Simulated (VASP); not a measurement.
# BiClO (P4/nmm) in VASP: single point with PBEsol

Aim: the single point of BiClO with PBEsol.

All numbers are computed with VASP 6.6.1; they aren't measurements. Logs are shortened: lines on timing, memory, paths and dates and some standing lists are left out, and cuts for length are marked.

### 1 The cell of the first run

It takes space group P4/nmm (No. 129, tetragonal). Conventional cell: a = 3.879 Å, b = 3.879 Å, c = 7.364 Å, α = 90.00°, β = 90.00°, γ = 90.00°. Bi (site symmetry 4mm) has 4 O at 2.31 Å and 4 Cl at 3.04 Å within 3.1 Å. Within 4.0 Å of Cl (site symmetry 4mm) lie 6 Bi at 3.04 to 3.84 Å and 4 O at 3.23 Å and 8 Cl at 3.52 to 3.88 Å. Within 3.1 Å of O (site symmetry -4m2) lie 4 Bi at 2.31 Å and 4 O at 2.74 Å.

### 2 Single point, PBEsol

File POSCAR:

```
BiClO
1.0
    3.8792605955      0.0000000000      0.0000000000
    0.0000000000      3.8792605955      0.0000000000
    0.0000000000      0.0000000000      7.3639176875
Bi Cl O
2 2 2
Direct
    0.5000000000      0.0000000000      0.3286935157
    0.0000000000      0.5000000000      0.6713064843
    0.0000000000      0.5000000000      0.1495137735
    0.5000000000      0.0000000000      0.8504862265
    0.0000000000      0.0000000000      0.5000000000
    0.5000000000      0.5000000000      0.5000000000
```

File INCAR.step1:

```
SYSTEM = BiClO
PREC = Accurate
ENCUT = 520
EDIFF = 1E-6
ISMEAR = 0
SIGMA = 0.02
LREAL = .False.
LASPH = .True.
NELM = 60
ALGO = Normal
ISIF = 2
LWAVE = .False.
LCHARG = .True.
GGA = PS
NBANDS = 37
```

File KPOINTS.step1:

```
Automatic mesh
0
Gamma
  6 6 4
  0 0 0
```

File INCAR.step2:

```
SYSTEM = BiClO
PREC = Accurate
ENCUT = 520
EDIFF = 1E-6
ISMEAR = -5
SIGMA = 0.02
LREAL = .False.
LASPH = .True.
NELM = 60
ALGO = Normal
ISIF = 2
LWAVE = .False.
LCHARG = .False.
GGA = PS
LORBIT = 10
NBANDS = 37
NEDOS = 2001
ICHARG = 11
```

File KPOINTS.step2:

```
Automatic mesh
0
Gamma
  9 9 6
  0 0 0
```

Potentials or basis: VASP PAW PBE potentials, release 64 (Bi_d, Cl, O).

Launch:

```console
$ cat potpaw_PBE.64/Bi_d/POTCAR potpaw_PBE.64/Cl/POTCAR potpaw_PBE.64/O/POTCAR > POTCAR
$ cp INCAR.step1 INCAR
$ cp KPOINTS.step1 KPOINTS
$ mpirun -np 1 vasp_std > vasp.out
$ cp INCAR.step2 INCAR
$ cp KPOINTS.step2 KPOINTS
$ mpirun -np 1 vasp_std > vasp.out
```

OUTCAR:

```text
SYSTEM = BiClO
   PREC = Accurate
   ENCUT = 520
   EDIFF = 1E-6
   ISMEAR = -5
   LREAL = .False.
   LASPH = .True.
   NELM = 60
   ISIF = 2
   GGA = PS
   LORBIT = 10
   ICHARG = 11

 ion  position               nearest neighbor table
   1  0.500  0.000  0.329-   5 2.31   6 2.31   6 2.31   5 2.31   3 3.04   3 3.04   3 3.04   3 3.04
                             2 3.73   2 3.73   2 3.73   2 3.73
   2  0.000  0.500  0.671-   5 2.31   6 2.31   5 2.31   6 2.31   4 3.04   4 3.04   4 3.04   4 3.04
                             1 3.73   1 3.73   1 3.73   1 3.73
   3  0.000  0.500  0.150-   1 3.04   1 3.04   1 3.04   1 3.04
   4  0.500  0.000  0.850-   2 3.04   2 3.04   2 3.04   2 3.04
   5  0.000  0.000  0.500-   1 2.31   2 2.31   2 2.31   1 2.31
   6  0.500  0.500  0.500-   1 2.31   2 2.31   1 2.31   2 2.31

  LATTYP: Found a simple tetragonal cell.
 ALAT       =     3.8792605955
 C/A-ratio  =     1.8982786813

  Lattice vectors:

 A1 = (   3.8792605955,   0.0000000000,   0.0000000000)
 A2 = (   0.0000000000,   3.8792605955,   0.0000000000)
 A3 = (   0.0000000000,   0.0000000000,   7.3639176875)

Analysis of symmetry for initial positions (statically):
=====================================================================
 Subroutine PRICEL returns:
 Original cell was already a primitive cell.

 Routine SETGRP: Setting up the symmetry group for a
 simple tetragonal supercell.

 Subroutine GETGRP returns: Found 16 space group operations
 (whereof  8 operations were pure point group operations)
 out of a pool of 16 trial point group operations.

The static configuration has the point symmetry D_2d.
 The point group associated with its full space group is D_4h.

Analysis of symmetry for dynamics (positions and initial velocities):
=====================================================================
 Subroutine PRICEL returns:
 Original cell was already a primitive cell.

 Routine SETGRP: Setting up the symmetry group for a
 simple tetragonal supercell.

 Subroutine GETGRP returns: Found 16 space group operations
 (whereof  8 operations were pure point group operations)
 out of a pool of 16 trial point group operations.

The dynamic configuration has the point symmetry D_2d.
 The point group associated with its full space group is D_4h.

 Subroutine INISYM returns: Found 16 space group operations
 (whereof  8 operations are pure point group operations),
 and found     1 'primitive' translations

----------------------------------------------------------------------------------------

                                     Primitive cell

  volume of cell :     110.8171

  direct lattice vectors                    reciprocal lattice vectors
     3.879260595  0.000000000  0.000000000     0.257781084  0.000000000  0.000000000
     0.000000000  3.879260595  0.000000000     0.000000000  0.257781084  0.000000000
     0.000000000  0.000000000  7.363917687     0.000000000  0.000000000  0.135797281

  length of vectors
     3.879260595  3.879260595  7.363917687     0.257781084  0.257781084  0.135797281

  position of ions in fractional coordinates (direct lattice)
     0.500000000  0.000000000  0.328693516
     0.000000000  0.500000000  0.671306484
     0.000000000  0.500000000  0.149513773
     0.500000000  0.000000000  0.850486227
     0.000000000  0.000000000  0.500000000
     0.500000000  0.500000000  0.500000000

  ion indices of the primitive-cell ions
   primitive index   ion index
                 1           1
                 2           2
                 3           3
                 4           4
                 5           5
                 6           6

----------------------------------------------------------------------------------------

 KPOINTS: Automatic mesh

Automatic generation of k-mesh.
 Grid dimensions read from file:
 generate k-points for:    9    9    6

 Generating k-lattice:

  Cartesian coordinates                     Fractional coordinates (reciprocal lattice)
     0.028642343  0.000000000  0.000000000     0.111111111  0.000000000  0.000000000
     0.000000000  0.028642343  0.000000000     0.000000000  0.111111111  0.000000000
     0.000000000  0.000000000  0.022632880     0.000000000  0.000000000  0.166666667

  Length of vectors
     0.028642343  0.028642343  0.022632880

  Shift w.r.t. Gamma in fractional coordinates (k-lattice)
     0.000000000  0.000000000  0.000000000

 TETIRR: Found    723 inequivalent tetrahedra from     2916

 Subroutine IBZKPT returns following result:
 ===========================================

 Found     60 irreducible k-points:

 Following reciprocal coordinates:
            Coordinates               Weight
  0.000000  0.000000  0.000000      1.000000
  0.111111  0.000000  0.000000      4.000000
  0.222222  0.000000  0.000000      4.000000
  0.333333  0.000000  0.000000      4.000000
  0.444444  0.000000  0.000000      4.000000
  0.111111  0.111111  0.000000      4.000000
[... 16 lines left out ...]
  0.333333  0.111111  0.166667     16.000000
  0.444444  0.111111  0.166667     16.000000
 [... further k-points ...]
   k-points           NKPTS =     60   k-points in BZ     NKDIM =     60   number of bands    NBANDS=     37
   number of dos      NEDOS =   2001   number of ions     NIONS =      6
   total plane-waves  NPLWV =  50400
   dimension x,y,z NGX =    30 NGY =   30 NGZ =   56
   dimension x,y,z NGXF=    60 NGYF=   60 NGZF=  112
   ions per type =               2   2   2
   NGX,Y,Z   is equivalent  to a cutoff of  12.86, 12.86, 12.64 a.u.
   NGXF,Y,Z  is equivalent  to a cutoff of  25.71, 25.71, 25.28 a.u.
 SYSTEM =  BiClO
   PREC   = accura    normal or accurate (medium, high low for compatibility)
   ISTART =      0    job   : 0-new  1-cont  2-samecut
   ICHARG =     11    charge: 1-file 2-atom 10-const
   ISPIN  =      1    spin polarized calculation?
   LNONCOLLINEAR =      F non collinear calculations
   LSORBIT =      F    spin-orbit coupling
   LASPH  =      T    aspherical Exc in radial PAW
   ENCUT  =  520.0 eV  38.22 Ry    6.18 a.u.   7.21  7.21 13.69*2*pi/ulx,y,z
   NELM   =     60;   NELMIN=  2; NELMDL=  0     # of ELM steps
   EDIFF  = 0.1E-05   stopping-criterion for ELM
   LREAL  =      F    real-space projection
   EDIFFG = 0.1E-04   stopping-criterion for IOM
   NSW    =      0    number of steps for IOM
   IBRION =     -1    ionic relax: 0-MD 1-quasi-New 2-CG
   NFREE  =      0    steps in history (QN), initial steepest desc. (CG)
   ISIF   =      2    stress and relaxation
   ISYM   =      2    0-nonsym 1-usesym 2-fastsym
   POTIM  = 0.5000    time-step for ionic-motion
   TEBEG  =    0.0;   TEEND  =   0.0 temperature during run
   PSTRESS=    0.0 pullay stress
   NELECT =      56.0000    total number of electrons
   NUPDOWN=      -1.0000    fix difference up-down
   EMIN   =  10.00;   EMAX   =-10.00  energy-range for DOS
   EFERMI =   0.00;   METHOD = LEGACY
   ISMEAR =    -5;   SIGMA  =   0.02  broadening in eV -4-tet -1-fermi 0-gaus
   EFERMI_NEDOS =   21; number of points for ismear=-14 and -15
   IALGO  =     38    algorithm
   IMIX   =      4    mixing-type and parameters
     AMIX     =   0.40;   BMIX     =  1.00
     AMIX_MAG =   1.60;   BMIX_MAG =  1.00
  volume/ion in A,a.u.               =      18.47       124.64
  Fermi-wavevector in a.u.,A,eV,Ry     =   1.303973  2.464151 23.134602  1.700345
  Thomas-Fermi vector in A             =   2.434940
   LORBIT       =     10    0 simple, 1 ext, 2 COOP (PROOUT), +10 PAW based schemes
   GGA     = PS    functional components
   LHFCALC =     F    Hartree Fock is set to
   AEXX    =    0.0000 exact exchange contribution
   IVDW    =     0    specifies the selected vdW correction
   LEPSILON=     F    determine dielectric tensor
   LRPA    =     F    only Hartree local field effects (RPA)
 non-spin polarized calculation
 Fermi weights with tetrahedron method with Bloechl corrections
  energy-cutoff  :      520.00
  volume of cell :      110.82
 maximum number of plane-waves:      3006
 NGX is ok and might be reduce to    30

 number of electron      55.9999991 magnetization

 Free energy of the ion-electron system (eV)
  ---------------------------------------------------
  ext. energy  EPLUGINS =         0.00000000
  ---------------------------------------------------
  free energy    TOTEN  =       -30.86852913 eV

  energy without entropy =      -30.86852913  energy(sigma->0) =      -30.86852913

 E-fermi :   4.7224     XC(G=0): -10.5527

 val. band max:        4.7098691291   @ k =   0.4444   0.0000   0.5000
 cond. band min:       7.2338926527   @ k =   0.0000   0.0000   0.5000
 fundamental gap:      2.5240235236
 Fermi energy:         4.7223728182

 k-point     1 :       0.0000    0.0000    0.0000
  band No.  band energies     occupation
      1     -17.1459      2.00000
      2     -16.9385      2.00000
      3     -16.9385      2.00000
      4     -16.9350      2.00000
      5     -16.9243      2.00000
      6     -16.8893      2.00000
[... 29 lines left out ...]
     36      13.7703      0.00000
     37      14.0548      0.00000

 k-point     2 :       0.1111    0.0000    0.0000
  band No.  band energies     occupation
      1     -17.1415      2.00000
      2     -16.9382      2.00000
      3     -16.9372      2.00000
      4     -16.9314      2.00000
      5     -16.9192      2.00000
      6     -16.8894      2.00000
[... 29 lines left out ...]
     36      14.0167      0.00000
     37      14.0994      0.00000

 k-point     3 :       0.2222    0.0000    0.0000
  band No.  band energies     occupation
      1     -17.1306      2.00000
      2     -16.9460      2.00000
      3     -16.9360      2.00000
      4     -16.9339      2.00000
      5     -16.9085      2.00000
      6     -16.9048      2.00000
[... 29 lines left out ...]
     36      14.1418      0.00000
     37      14.5763      0.00000

 k-point     4 :       0.3333    0.0000    0.0000
  band No.  band energies     occupation
      1     -17.1153      2.00000
      2     -17.0008      2.00000
      3     -16.9308      2.00000
      4     -16.9292      2.00000
      5     -16.9118      2.00000
      6     -16.9052      2.00000
[... 29 lines left out ...]
     36      14.2838      0.00000
     37      14.7271      0.00000
[... 683 lines left out ...]
      1     -17.1291      2.00000
      2     -16.9576      2.00000
      3     -16.9330      2.00000
      4     -16.9313      2.00000
      5     -16.9137      2.00000
      6     -16.9022      2.00000
[... 29 lines left out ...]
     36      14.3998      0.00000
     37      14.9455      0.00000

 k-point    23 :       0.3333    0.1111    0.1667
  band No.  band energies     occupation
      1     -17.1168      2.00000
      2     -17.0128      2.00000
      3     -16.9267      2.00000
      4     -16.9254      2.00000
      5     -16.9103      2.00000
      6     -16.8979      2.00000
[... 29 lines left out ...]
     36      14.4400      0.00000
     37      14.9665      0.00000

 k-point    24 :       0.4444    0.1111    0.1667
  band No.  band energies     occupation
      1     -17.0964      2.00000
      2     -17.0619      2.00000
      3     -16.9197      2.00000
      4     -16.9186      2.00000
      5     -16.9138      2.00000
      6     -16.9096      2.00000
[... 29 lines left out ...]
     36      14.5315      0.00000
     37      14.6252      0.00000

 [... further k-points ...]

------------------------ aborting loop because EDIFF is reached ----------------------------------------

  FORCE on cell =-STRESS in cart. coord.  units (eV):
  Direction    XX          YY          ZZ          XY          YZ          ZX
  --------------------------------------------------------------------------------------
  -------------------------------------------------------------------------------------
  Total        0.0654570      0.0654570      0.0778671      0.0000000     -0.0000000      0.0000000
  in kB        0.9463674      0.9463674      1.1257915      0.0000000     -0.0000000      0.0000000
  external PRESSURE =       1.0061754 kB  Pullay stress =       0.0000000 kB

 VOLUME and BASIS-vectors are now :
 -----------------------------------------------------------------------------
  energy-cutoff  :      520.00
  volume of cell :      110.82
      direct lattice vectors                 reciprocal lattice vectors
     3.879260595  0.000000000  0.000000000     0.257781084  0.000000000  0.000000000
     0.000000000  3.879260595  0.000000000     0.000000000  0.257781084  0.000000000
     0.000000000  0.000000000  7.363917687     0.000000000  0.000000000  0.135797281

 POSITION                                       TOTAL-FORCE (eV/Angst)
 -----------------------------------------------------------------------------------
      1.93963      0.00000      2.42047         0.000000     -0.000000     -0.055424
      0.00000      1.93963      4.94345         0.000000     -0.000000      0.055424
      0.00000      1.93963      1.10101         0.000000     -0.000000     -0.002065
      1.93963      0.00000      6.26291         0.000000     -0.000000      0.002065
      0.00000      0.00000      3.68196         0.000000      0.000000      0.000000
      1.93963      1.93963      3.68196        -0.000000     -0.000000      0.000000
 -----------------------------------------------------------------------------------
    total drift:                                0.000000      0.000000     -0.000000

  FREE ENERGIE OF THE ION-ELECTRON SYSTEM (eV)
  ---------------------------------------------------
  free  energy   TOTEN  =       -30.8685291308 eV

  energy  without entropy=      -30.8685291308  energy(sigma->0) =      -30.86852913

 total charge

# of ion       s       p       d       tot
------------------------------------------
    1        1.641   0.846  10.017  12.504
    2        1.641   0.846  10.017  12.504
    3        1.593   3.490   0.000   5.083
    4        1.593   3.490   0.000   5.083
    5        1.572   3.401   0.000   4.973
    6        1.572   3.401   0.000   4.973
--------------------------------------------------
tot          9.614  15.473  20.034  45.121
```

It took 2.7 min on 1 thread of Intel Xeon 6975P-C (Granite Rapids), shared host; peak memory 0.34 GiB.

Results:

```yaml
Valence_electrons_inside_the_program's_atomic_spheres: Bi 12.50; Cl 5.08; O 4.97
```

Caveat: the PAW data sets were made with another functional, which shifts forces and pressure a little; spin-orbit coupling is left out, which moves the levels of the heavy elements.
